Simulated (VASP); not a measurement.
# C (C2/m) in VASP: relaxation of the atoms with PBEsol

Aim: the relaxation of the atoms of C with PBEsol.

All numbers are computed with VASP 6.6.1; they aren't measurements. Logs are shortened: lines on timing, memory, paths and dates and some standing lists are left out, and cuts for length are marked.

### Step 1. The cell of the first run

The typed cell holds 4 atoms: a = 2.459 Å, b = 2.459 Å, c = 7.378 Å, α = 90.00°, β = 90.00°, γ = 119.99°.

### Step 2. Relaxation of the atoms, PBEsol

File INCAR:

```
SYSTEM = C
ALGO = Normal
EDIFF = 1E-7
EDIFFG = -0.01
ENCUT = 520
GGA = PS
GGA_COMPAT = .FALSE.
IBRION = 2
ISIF = 2
ISMEAR = 0
KPAR = 4
LASPH = .TRUE.
LCHARG = .FALSE.
LREAL = .FALSE.
LWAVE = .FALSE.
NELM = 120
NELMIN = 4
NSW = 70
PREC = Accurate
SIGMA = 0.15
```

File KPOINTS:

```
k-points
0
G
  18 18 6
  0 0 0
```

File POSCAR:

```
C
1.0
    1.2294745828     -2.1290849001      0.0000000000
    1.2294745828      2.1290849001      0.0000000000
    0.0000000000      0.0000000000      7.3778161753
C
4
Direct
    0.1633560377      0.8366439623      0.7498448864
    0.5032872683      0.4967127317      0.2501554438
    0.8366439623      0.1633560377      0.2501551136
    0.4967127317      0.5032872683      0.7498445562
```

Potentials or basis: VASP PAW PBE potentials, release 64 (C).

On the command line:

```console
cat potpaw_PBE.64/C/POTCAR > POTCAR
mpirun -np 4 vasp_std > vasp.out
```

OUTCAR:

```text
SYSTEM = C
   EDIFF = 1E-7
   EDIFFG = -0.01
   ENCUT = 520
   GGA = PS
   IBRION = 2
   ISIF = 2
   ISMEAR = 0
   LASPH = .TRUE.
   LREAL = .FALSE.
   NELM = 120
   NELMIN = 4
   NSW = 70
   PREC = Accurate

 ion  position               nearest neighbor table
   1  0.163  0.837  0.750-   4 1.42   4 1.42   4 1.42
   2  0.503  0.497  0.250-   3 1.42   3 1.42   3 1.42
   3  0.837  0.163  0.250-   2 1.42   2 1.42   2 1.42
   4  0.497  0.503  0.750-   1 1.42   1 1.42   1 1.42

  LATTYP: Found a base centered orthorhombic cell.
 ALAT       =     2.4589491656
 B/A-ratio  =     1.7317030623
 C/A-ratio  =     3.0003939400

  Lattice vectors:

 A1 = (   1.2294745828,  -2.1290849001,   0.0000000000)
 A2 = (   1.2294745828,   2.1290849001,   0.0000000000)
 A3 = (   0.0000000000,   0.0000000000,   7.3778161753)

Analysis of symmetry for initial positions (statically):
=====================================================================
 Subroutine PRICEL returns:
 Original cell was already a primitive cell.

 Routine SETGRP: Setting up the symmetry group for a
 base centered orthorhombic supercell.

 Subroutine GETGRP returns: Found  4 space group operations
 (whereof  4 operations were pure point group operations)
 out of a pool of  8 trial point group operations.

The static configuration has the point symmetry C_2h.

Analysis of symmetry for dynamics (positions and initial velocities):
=====================================================================
 Subroutine PRICEL returns:
 Original cell was already a primitive cell.

 Routine SETGRP: Setting up the symmetry group for a
 base centered orthorhombic supercell.

 Subroutine GETGRP returns: Found  4 space group operations
 (whereof  4 operations were pure point group operations)
 out of a pool of  8 trial point group operations.

The dynamic configuration has the point symmetry C_2h.

 Subroutine INISYM returns: Found  4 space group operations
 (whereof  4 operations are pure point group operations),
 and found     1 'primitive' translations

----------------------------------------------------------------------------------------

                                     Primitive cell

  volume of cell :      38.6252

  direct lattice vectors                    reciprocal lattice vectors
     1.229474583 -2.129084900  0.000000000     0.406677785 -0.234842678  0.000000000
     1.229474583  2.129084900  0.000000000     0.406677785  0.234842678  0.000000000
     0.000000000  0.000000000  7.377816175     0.000000000  0.000000000  0.135541463

  length of vectors
     2.458578911  2.458578911  7.377816175     0.469614634  0.469614634  0.135541463

  position of ions in fractional coordinates (direct lattice)
     0.163356038  0.836643962  0.749844886
     0.503287268  0.496712732  0.250155444
     0.836643962  0.163356038  0.250155114
     0.496712732  0.503287268  0.749844556

  ion indices of the primitive-cell ions
   primitive index   ion index
                 1           1
                 2           2
                 3           3
                 4           4

----------------------------------------------------------------------------------------

 KPOINTS: k-points

Automatic generation of k-mesh.
 Grid dimensions read from file:
 generate k-points for:   18   18    6

 Generating k-lattice:

  Cartesian coordinates                     Fractional coordinates (reciprocal lattice)
     0.022593210 -0.013046815  0.000000000     0.055555556 -0.000000000  0.000000000
     0.022593210  0.013046815  0.000000000    -0.000000000  0.055555556  0.000000000
     0.000000000  0.000000000  0.022590244     0.000000000  0.000000000  0.166666667

  Length of vectors
     0.026089702  0.026089702  0.022590244

  Shift w.r.t. Gamma in fractional coordinates (k-lattice)
     0.000000000  0.000000000  0.000000000

 Subroutine IBZKPT returns following result:
 ===========================================

 Found    524 irreducible k-points:

 Following reciprocal coordinates:
            Coordinates               Weight
  0.000000  0.000000  0.000000      1.000000
  0.055556  0.000000  0.000000      4.000000
  0.111111  0.000000  0.000000      4.000000
  0.166667 -0.000000  0.000000      4.000000
  0.222222  0.000000  0.000000      4.000000
  0.277778 -0.000000  0.000000      4.000000
[... 16 lines left out ...]
 -0.277778  0.055556  0.000000      4.000000
 -0.222222  0.055556  0.000000      4.000000
 [... further k-points ...]
   k-points           NKPTS =    524   k-points in BZ     NKDIM =    524   number of bands    NBANDS=     12
   number of dos      NEDOS =    301   number of ions     NIONS =      4
   total plane-waves  NPLWV =  18144
   dimension x,y,z NGX =    18 NGY =   18 NGZ =   56
   dimension x,y,z NGXF=    36 NGYF=   36 NGZF=  112
   ions per type =               4
   NGX,Y,Z   is equivalent  to a cutoff of  12.17, 12.17, 12.62 a.u.
   NGXF,Y,Z  is equivalent  to a cutoff of  24.34, 24.34, 25.24 a.u.
 SYSTEM =  C
   PREC   = accura    normal or accurate (medium, high low for compatibility)
   ISTART =      0    job   : 0-new  1-cont  2-samecut
   ICHARG =      2    charge: 1-file 2-atom 10-const
   ISPIN  =      1    spin polarized calculation?
   LNONCOLLINEAR =      F non collinear calculations
   LSORBIT =      F    spin-orbit coupling
   LASPH  =      T    aspherical Exc in radial PAW
   ENCUT  =  520.0 eV  38.22 Ry    6.18 a.u.   4.57  4.57 13.72*2*pi/ulx,y,z
   NELM   =    120;   NELMIN=  4; NELMDL= -5     # of ELM steps
   EDIFF  = 0.1E-06   stopping-criterion for ELM
   LREAL  =      F    real-space projection
   EDIFFG = -.1E-01   stopping-criterion for IOM
   NSW    =     70    number of steps for IOM
   IBRION =      2    ionic relax: 0-MD 1-quasi-New 2-CG
   NFREE  =      1    steps in history (QN), initial steepest desc. (CG)
   ISIF   =      2    stress and relaxation
   ISYM   =      2    0-nonsym 1-usesym 2-fastsym
   POTIM  = 0.5000    time-step for ionic-motion
   TEBEG  =    0.0;   TEEND  =   0.0 temperature during run
   PSTRESS=    0.0 pullay stress
   NELECT =      16.0000    total number of electrons
   NUPDOWN=      -1.0000    fix difference up-down
   EMIN   =  10.00;   EMAX   =-10.00  energy-range for DOS
   EFERMI =   0.00;   METHOD = LEGACY
   ISMEAR =     0;   SIGMA  =   0.15  broadening in eV -4-tet -1-fermi 0-gaus
   EFERMI_NEDOS =   21; number of points for ismear=-14 and -15
   IALGO  =     38    algorithm
   IMIX   =      4    mixing-type and parameters
     AMIX     =   0.40;   BMIX     =  1.00
     AMIX_MAG =   1.60;   BMIX_MAG =  1.00
  volume/ion in A,a.u.               =       9.66        65.16
  Fermi-wavevector in a.u.,A,eV,Ry     =   1.220370  2.306164 20.263182  1.489302
  Thomas-Fermi vector in A             =   2.355589
   LORBIT       =      0    0 simple, 1 ext, 2 COOP (PROOUT), +10 PAW based schemes
   GGA     = PS    functional components
   LHFCALC =     F    Hartree Fock is set to
   AEXX    =    0.0000 exact exchange contribution
   IVDW    =     0    specifies the selected vdW correction
   LEPSILON=     F    determine dielectric tensor
   LRPA    =     F    only Hartree local field effects (RPA)
 conjugate gradient relaxation of ions
 non-spin polarized calculation
 Gauss-broadening in eV      SIGMA  =   0.15
  energy-cutoff  :      520.00
  volume of cell :       38.63
 maximum number of plane-waves:      1062
   NGX =  9   NGY =  9   NGZ = 27

 number of electron      15.9999997 magnetization

 Free energy of the ion-electron system (eV)
  ---------------------------------------------------
  ext. energy  EPLUGINS =         0.00000000
  ---------------------------------------------------
  free energy    TOTEN  =       -38.57964104 eV

  energy without entropy =      -38.57835074  energy(sigma->0) =      -38.57899589

 E-fermi :   3.8531     XC(G=0):  -9.8895

 val. band max:        3.8524943025   @ k =   0.3333   0.3333   0.5000
 cond. band min:       3.8567986044   @ k =   0.3333   0.3333   0.0000
 fundamental gap:      0.0043043019
 Fermi energy:         3.8531249955

 k-point     1 :       0.0000    0.0000    0.0000
  band No.  band energies     occupation
      1     -15.7574      2.00000
      2     -15.6154      2.00000
      3      -4.4236      2.00000
      4      -3.2174      2.00000
      5       0.8602      2.00000
      6       0.8645      2.00000
      7       0.8672      2.00000
      8       0.8706      2.00000
      9       7.2838      0.00000
     10      12.1984      0.00000
     11      12.2034      0.00000
     12      12.2208      0.00000

 k-point     2 :       0.0556    0.0000    0.0000
  band No.  band energies     occupation
      1     -15.6837      2.00000
      2     -15.5425      2.00000
      3      -4.3340      2.00000
      4      -3.1316      2.00000
      5       0.5612      2.00000
      6       0.5710      2.00000
      7       0.7032      2.00000
      8       0.7116      2.00000
      9       7.3764      0.00000
     10      12.2311      0.00000
     11      12.2628      0.00000
     12      12.5189      0.00000

 k-point     3 :       0.1111    0.0000    0.0000
  band No.  band energies     occupation
      1     -15.4628      2.00000
      2     -15.3239      2.00000
      3      -4.0657      2.00000
      4      -2.8751      2.00000
      5      -0.2626      2.00000
      6      -0.2459      2.00000
      7       0.2790      2.00000
      8       0.2911      2.00000
      9       7.6544      0.00000
     10      12.2548      0.00000
     11      12.3145      0.00000
     12      12.5159      0.00000

 k-point     4 :       0.1667   -0.0000    0.0000
  band No.  band energies     occupation
      1     -15.0959      2.00000
      2     -14.9605      2.00000
      3      -3.6215      2.00000
      4      -2.4517      2.00000
      5      -1.4462      2.00000
      6      -1.4203      2.00000
      7      -0.2898      2.00000
      8      -0.2747      2.00000
      9       8.1183      0.00000
     10      12.1762      0.00000
     11      12.2729      0.00000
     12      13.1113      0.00000

 k-point     5 :       0.2222    0.0000    0.0000
  band No.  band energies     occupation
      1     -14.5848      2.00000
      2     -14.4544      2.00000
      3      -3.0071      2.00000
      4      -2.8324      2.00000
      5      -2.7961      2.00000
      6      -1.8686      2.00000
      7      -0.8930      2.00000
      8      -0.8758      2.00000
      9       8.7667      0.00000
     10      11.7704      0.00000
     11      11.9940      0.00000
     12      12.1171      0.00000
[... 228 lines left out ...]
      1     -12.6484      2.00000
      2     -12.5358      2.00000
      3      -6.4840      2.00000
      4      -6.4220      2.00000
      5      -2.3581      2.00000
      6      -2.3351      2.00000
      7      -0.7527      2.00000
      8       0.2203      2.00000
      9       7.7438      0.00000
     10       8.2910      0.00000
     11      11.2175      0.00000
     12      11.7802      0.00000

 k-point    22 :      -0.3333    0.0556    0.0000
  band No.  band energies     occupation
      1     -13.5014      2.00000
      2     -13.3808      2.00000
      3      -5.0314      2.00000
      4      -4.9800      2.00000
      5      -1.9383      2.00000
      6      -1.9166      2.00000
      7      -1.7255      2.00000
      8      -0.6665      2.00000
      9       9.3222      0.00000
     10       9.7670      0.00000
     11      10.1485      0.00000
     12      11.9725      0.00000

 k-point    23 :      -0.2778    0.0556    0.0000
  band No.  band energies     occupation
      1     -14.2218      2.00000
      2     -14.0947      2.00000
      3      -3.5677      2.00000
      4      -3.5278      2.00000
      5      -2.5735      2.00000
      6      -1.4590      2.00000
      7      -1.4071      2.00000
      8      -1.3874      2.00000
      9       9.2307      0.00000
     10      10.9155      0.00000
     11      11.2389      0.00000
     12      12.1902      0.00000

 k-point    24 :      -0.2222    0.0556    0.0000
  band No.  band energies     occupation
      1     -14.8034      2.00000
      2     -14.6708      2.00000
      3      -3.2690      2.00000
      4      -2.1633      2.00000
      5      -2.1349      2.00000
      6      -2.1166      2.00000
      7      -0.7977      2.00000
      8      -0.7811      2.00000
      9       8.4904      0.00000
     10      12.3698      0.00000
     11      12.4010      0.00000
     12      12.4844      0.00000

 [... further k-points ...]
[... 5 lines left out ...]
  --------------------------------------------------------------------------------------
  -------------------------------------------------------------------------------------
  Total        0.2384997      0.2713404     -0.0424537      0.0000000     -0.0000241      0.0000000
  in kB        9.8930002     11.2552397     -1.7609870      0.0000000     -0.0009995      0.0000000
  external PRESSURE =       6.4624176 kB  Pullay stress =       0.0000000 kB

 VOLUME and BASIS-vectors are now :
 -----------------------------------------------------------------------------
  energy-cutoff  :      520.00
  volume of cell :       38.63
      direct lattice vectors                 reciprocal lattice vectors
     1.229474583 -2.129084900  0.000000000     0.406677785 -0.234842678  0.000000000
     1.229474583  2.129084900  0.000000000     0.406677785  0.234842678  0.000000000
     0.000000000  0.000000000  7.377816175     0.000000000  0.000000000  0.135541463

 POSITION                                       TOTAL-FORCE (eV/Angst)
 -----------------------------------------------------------------------------------
      1.22947      1.43349      5.53222         0.000000     -0.003024      0.000120
      1.22947     -0.01400      1.84560         0.000000     -0.002881     -0.000085
      1.22947     -1.43349      1.84560         0.000000      0.003024     -0.000120
      1.22947      0.01400      5.53222         0.000000      0.002881      0.000085
 -----------------------------------------------------------------------------------
    total drift:                                0.000000      0.000000     -0.000000

  FREE ENERGIE OF THE ION-ELECTRON SYSTEM (eV)
  ---------------------------------------------------
  free  energy   TOTEN  =       -38.5796410375 eV

  energy  without entropy=      -38.5783507360  energy(sigma->0) =      -38.57899589

 reached required accuracy - stopping structural energy minimisation
```

It took 58 s on 4 MPI ranks of Oxide Virtual Turin-like, shared host; peak memory 0.26 GiB.

Results:

| Item | Value |
| --- | --- |
| Free energy | -38.5796 eV |
| Pressure after relaxing | 0.6 GPa |
| Largest force after relaxing | 0.003 eV/Å |
| Band gap on the k mesh | zero (filled and empty bands touch) |

Forces in eV/Å, atoms in the order of the input:
```
C    0.000 -0.003  0.000
C    0.000 -0.003  0.000
C    0.000  0.003  0.000
C    0.000  0.003  0.000
```

Final structure:
```yaml
crystal:
  lattice:
    - [1.22947, -2.12908, 0.00000]
    - [1.22947, 2.12908, 0.00000]
    - [0.00000, 0.00000, 7.37782]
  atoms:
    - { symbol: C, position: [0.16336, 0.83664, 0.74984] }
    - { symbol: C, position: [0.50329, 0.49671, 0.25016] }
    - { symbol: C, position: [0.83664, 0.16336, 0.25016] }
    - { symbol: C, position: [0.49671, 0.50329, 0.74984] }
```

Caveat: the relaxation stopped at its first step, so nothing moved; this functional lacks dispersion, which binds layers or chains, so the pressure and a relaxed spacing across them are unreliable; the PAW data sets were made with another functional, which shifts forces and pressure a little.
